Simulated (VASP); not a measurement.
# Ca2AsI (R-3m) in VASP: further runs, part 2 of 2

VASP 6.6.1.

### Step 3. Single point, r2SCAN

POSCAR

```
Ca2AsI
1.0
    2.1916970916      1.2653769058      7.4573618693
   -2.1916970916      1.2653769058      7.4573618693
    0.0000000000     -2.5307538117      7.4573618693
Ca As I
2 1 1
Direct
    0.2311409752      0.2311409752      0.2311409752
    0.7688590248      0.7688590248      0.7688590248
    0.5000000000      0.5000000000      0.5000000000
    0.0000000000      0.0000000000      0.0000000000
```

INCAR.step1

```
SYSTEM = Ca2AsI
PREC     = Accurate       ! precision mode
ENCUT    = 550            ! plane-wave cutoff, eV
ISMEAR   = 0              ! smearing method
SIGMA    = 0.01           ! smearing width, eV
LREAL    = .FALSE.        ! projectors in reciprocal space
LASPH    = .TRUE.         ! aspherical terms in the spheres
NELM     = 120            ! most SCF steps
NBANDS   = 24             ! bands
GGA      = PE             ! functional
ALGO     = Normal         ! electronic algorithm
EDIFF    = 1E-5           ! SCF threshold, eV
LWAVE    = .TRUE.         ! write WAVECAR
LCHARG   = .FALSE.        ! write CHGCAR
GGA_COMPAT= .FALSE.
```

INCAR.step2

```
SYSTEM = Ca2AsI
PREC     = Accurate       ! precision mode
ENCUT    = 550            ! plane-wave cutoff, eV
EDIFF    = 1E-6           ! SCF threshold, eV
ISMEAR   = 0              ! smearing method
SIGMA    = 0.01           ! smearing width, eV
LREAL    = .FALSE.        ! projectors in reciprocal space
LASPH    = .TRUE.         ! aspherical terms in the spheres
NELM     = 120            ! most SCF steps
ALGO     = Normal         ! electronic algorithm
ISIF     = 2              ! what is computed and relaxed
LWAVE    = .FALSE.        ! write WAVECAR
LCHARG   = .TRUE.         ! write CHGCAR
METAGGA  = R2SCAN         ! meta-GGA
LMIXTAU  = .TRUE.       
LELF     = .TRUE.         ! ELF
LVHAR    = .TRUE.       
NBANDS   = 24             ! bands
ISTART   = 1            
GGA_COMPAT= .FALSE.
```

KPOINTS

```
regular mesh
0
G
  4 4 4
  0 0 0
```

Potentials or basis: VASP PAW PBE potentials, release 64 (Ca_sv, As, I).

Started as:

```console
$ cat potpaw_PBE.64/Ca_sv/POTCAR potpaw_PBE.64/As/POTCAR potpaw_PBE.64/I/POTCAR > POTCAR
$ cp INCAR.step1 INCAR
$ mpirun -np 1 vasp_std > vasp.out
$ cp INCAR.step2 INCAR
$ mpirun -np 1 vasp_std > vasp.out
```

OUTCAR:

```text
SYSTEM = Ca2AsI
   PREC = Accurate
   ENCUT = 550
   EDIFF = 1E-6
   ISMEAR = 0
   LREAL = .FALSE.
   LASPH = .TRUE.
   NELM = 120
   ISIF = 2
   METAGGA = R2SCAN
   ISTART = 1

 ion  position               nearest neighbor table
   1  0.231  0.231  0.231-   3 2.91   3 2.91   3 2.91
   2  0.769  0.769  0.769-   3 2.91   3 2.91   3 2.91
   3  0.500  0.500  0.500-   1 2.91   1 2.91   2 2.91   2 2.91   1 2.91   2 2.91
   4  0.000  0.000  0.000-

  LATTYP: Found a trigonal (rhomboedric) cell.
 ALAT       =     7.8750848189
 COS(alpha) =     0.8450895990

  Lattice vectors:

 A1 = (   2.1916970916,   1.2653769058,   7.4573618693)
 A2 = (  -2.1916970916,   1.2653769058,   7.4573618693)
 A3 = (   0.0000000000,  -2.5307538117,   7.4573618693)

Analysis of symmetry for initial positions (statically):
=====================================================================
 Subroutine PRICEL returns:
 Original cell was already a primitive cell.

 Routine SETGRP: Setting up the symmetry group for a
 trigonal (rhombohedral) supercell.

 Subroutine GETGRP returns: Found 12 space group operations
 (whereof 12 operations were pure point group operations)
 out of a pool of 12 trial point group operations.

The static configuration has the point symmetry D_3d.

Analysis of symmetry for dynamics (positions and initial velocities):
=====================================================================
 Subroutine PRICEL returns:
 Original cell was already a primitive cell.

 Routine SETGRP: Setting up the symmetry group for a
 trigonal (rhombohedral) supercell.

 Subroutine GETGRP returns: Found 12 space group operations
 (whereof 12 operations were pure point group operations)
 out of a pool of 12 trial point group operations.

The dynamic configuration has the point symmetry D_3d.

 Subroutine INISYM returns: Found 12 space group operations
 (whereof 12 operations are pure point group operations),
 and found     1 'primitive' translations

----------------------------------------------------------------------------------------

                                     Primitive cell

  volume of cell :     124.0900

  direct lattice vectors                    reciprocal lattice vectors
     2.191697092  1.265376906  7.457361869     0.228133715  0.131713062  0.044698560
    -2.191697092  1.265376906  7.457361869    -0.228133715  0.131713062  0.044698560
     0.000000000 -2.530753812  7.457361869     0.000000000 -0.263426124  0.044698560

  length of vectors
     7.875084819  7.875084819  7.875084819     0.267191474  0.267191474  0.267191474

  position of ions in fractional coordinates (direct lattice)
     0.231140975  0.231140975  0.231140975
     0.768859025  0.768859025  0.768859025
     0.500000000  0.500000000  0.500000000
     0.000000000  0.000000000  0.000000000

  ion indices of the primitive-cell ions
   primitive index   ion index
                 1           1
                 2           2
                 3           3
                 4           4
[... 21 lines left out ...]

 Subroutine IBZKPT returns following result:
 ===========================================

 Found     13 irreducible k-points:

 Following reciprocal coordinates:
            Coordinates               Weight
  0.000000  0.000000  0.000000      1.000000
  0.250000  0.000000  0.000000      6.000000
  0.500000  0.000000  0.000000      3.000000
  0.250000  0.250000  0.000000      6.000000
  0.500000  0.250000  0.000000     12.000000
 -0.250000  0.250000  0.000000      6.000000
  0.500000  0.500000  0.000000      3.000000
  0.250000  0.250000  0.250000      2.000000
  0.500000  0.250000  0.250000      6.000000
 -0.250000  0.250000  0.250000      6.000000
  0.500000  0.500000  0.250000      6.000000
 -0.250000  0.500000  0.250000      6.000000
  0.500000  0.500000  0.500000      1.000000
   k-points           NKPTS =     13   k-points in BZ     NKDIM =     13   number of bands    NBANDS=     24
   number of dos      NEDOS =    301   number of ions     NIONS =      4
   total plane-waves  NPLWV = 216000
   dimension x,y,z NGX =    60 NGY =   60 NGZ =   60
   dimension x,y,z NGXF=   120 NGYF=  120 NGZF=  120
   ions per type =               2   1   1
   NGX,Y,Z   is equivalent  to a cutoff of  12.67, 12.67, 12.67 a.u.
   NGXF,Y,Z  is equivalent  to a cutoff of  25.33, 25.33, 25.33 a.u.
 SYSTEM =  Ca2AsI
   PREC   = accura    normal or accurate (medium, high low for compatibility)
   ISTART =      1    job   : 0-new  1-cont  2-samecut
   ICHARG =      0    charge: 1-file 2-atom 10-const
   ISPIN  =      1    spin polarized calculation?
   LNONCOLLINEAR =      F non collinear calculations
   LSORBIT =      F    spin-orbit coupling
   LASPH  =      T    aspherical Exc in radial PAW
   ENCUT  =  550.0 eV  40.42 Ry    6.36 a.u.  15.06 15.06 15.06*2*pi/ulx,y,z
   NELM   =    120;   NELMIN=  2; NELMDL=  0     # of ELM steps
   EDIFF  = 0.1E-05   stopping-criterion for ELM
   LREAL  =      F    real-space projection
   EDIFFG = 0.1E-04   stopping-criterion for IOM
   NSW    =      0    number of steps for IOM
   IBRION =     -1    ionic relax: 0-MD 1-quasi-New 2-CG
   NFREE  =      0    steps in history (QN), initial steepest desc. (CG)
   ISIF   =      2    stress and relaxation
   ISYM   =      2    0-nonsym 1-usesym 2-fastsym
   POTIM  = 0.5000    time-step for ionic-motion
   TEBEG  =    0.0;   TEEND  =   0.0 temperature during run
   PSTRESS=    0.0 pullay stress
   NELECT =      32.0000    total number of electrons
   NUPDOWN=      -1.0000    fix difference up-down
   EMIN   =  10.00;   EMAX   =-10.00  energy-range for DOS
   EFERMI =   0.00;   METHOD = LEGACY
   ISMEAR =     0;   SIGMA  =   0.01  broadening in eV -4-tet -1-fermi 0-gaus
   EFERMI_NEDOS =   21; number of points for ismear=-14 and -15
   IALGO  =     38    algorithm
   IMIX   =      4    mixing-type and parameters
     AMIX     =   0.40;   BMIX     =  1.00
     AMIX_MAG =   1.60;   BMIX_MAG =  1.00
  volume/ion in A,a.u.               =      31.02       209.35
  Fermi-wavevector in a.u.,A,eV,Ry     =   1.042028  1.969146 14.773496  1.085821
  Thomas-Fermi vector in A             =   2.176675
   LORBIT       =      0    0 simple, 1 ext, 2 COOP (PROOUT), +10 PAW based schemes
   METAGGA = R2SCAN    functional components
   LHFCALC =     F    Hartree Fock is set to
   AEXX    =    0.0000 exact exchange contribution
   IVDW    =     0    specifies the selected vdW correction
   LEPSILON=     F    determine dielectric tensor
   LRPA    =     F    only Hartree local field effects (RPA)
 non-spin polarized calculation
 Gauss-broadening in eV      SIGMA  =   0.01
  energy-cutoff  :      550.00
  volume of cell :      124.09
 maximum number of plane-waves:      3683
   NGX = 31   NGY = 31   NGZ = 31

 number of electron      31.9999999 magnetization

 Free energy of the ion-electron system (eV)
  ---------------------------------------------------
  ext. energy  EPLUGINS =         0.00000000
  ---------------------------------------------------
  free energy    TOTEN  =       -59.88775358 eV

  energy without entropy =      -59.88775358  energy(sigma->0) =      -59.88775358

 E-fermi :   3.1718     XC(G=0):  -9.0447

 val. band max:        3.0944256861   @ k =   0.0000   0.0000   0.0000
 cond. band min:       4.9664611810   @ k =   0.5000   0.5000   0.0000
 fundamental gap:      1.8720354949
 Fermi energy:         3.1718192895

 k-point     1 :       0.0000    0.0000    0.0000
  band No.  band energies     occupation
      1     -39.0115      2.00000
      2     -39.0019      2.00000
      3     -19.2496      2.00000
      4     -19.1558      2.00000
      5     -19.1212      2.00000
      6     -19.1212      2.00000
[... 340 lines left out ...]
     23       7.9612      0.00000
     24       7.9612      0.00000

------------------------ aborting loop because EDIFF is reached ----------------------------------------

  FORCE on cell =-STRESS in cart. coord.  units (eV):
  Direction    XX          YY          ZZ          XY          YZ          ZX
  --------------------------------------------------------------------------------------
  -------------------------------------------------------------------------------------
  Total        0.1904267      0.1904267      0.0697195      0.0000000     -0.0000000      0.0000000
  in kB        2.4586777      2.4586777      0.9001776      0.0000000     -0.0000000      0.0000000
  external PRESSURE =       1.9391777 kB  Pullay stress =       0.0000000 kB

 VOLUME and BASIS-vectors are now :
 -----------------------------------------------------------------------------
  energy-cutoff  :      550.00
  volume of cell :      124.09
      direct lattice vectors                 reciprocal lattice vectors
     2.191697092  1.265376906  7.457361869     0.228133715  0.131713062  0.044698560
    -2.191697092  1.265376906  7.457361869    -0.228133715  0.131713062  0.044698560
     0.000000000 -2.530753812  7.457361869     0.000000000 -0.263426124  0.044698560

 POSITION                                       TOTAL-FORCE (eV/Angst)
 -----------------------------------------------------------------------------------
      0.00000     -0.00000      5.17111         0.000000     -0.000000      0.020839
      0.00000     -0.00000     17.20098         0.000000      0.000000     -0.020839
      0.00000     -0.00000     11.18604        -0.000000      0.000000     -0.000000
      0.00000      0.00000      0.00000         0.000000      0.000000     -0.000000
 -----------------------------------------------------------------------------------
    total drift:                               -0.000000      0.000000     -0.000000

  FREE ENERGIE OF THE ION-ELECTRON SYSTEM (eV)
  ---------------------------------------------------
  free  energy   TOTEN  =       -59.8877535781 eV

  energy  without entropy=      -59.8877535781  energy(sigma->0) =      -59.88775358
```

It took 7.4 min on 1 thread of AMD EPYC 7R43 (Zen 3), shared host; peak memory 0.52 GiB.

Results:

| Property | Result |
| --- | --- |
| Free energy | -59.8878 eV |
| Pressure | 0.2 GPa |
| Largest force | 0.021 eV/Å |
| Band gap on the k mesh | 1.87 eV (least direct gap 2.18 eV) |

Forces in eV/Å, atoms in the order of the input:
```
Ca   0.000  0.000  0.021
Ca   0.000  0.000 -0.021
As   0.000  0.000  0.000
I    0.000  0.000  0.000
```

Caveat: the PAW data sets were made with another functional, which shifts forces and pressure a little; spin-orbit coupling is left out, which moves the levels of the heavy elements. r2SCAN opens gaps a little over a GGA but as a rule still falls short of measured ones.
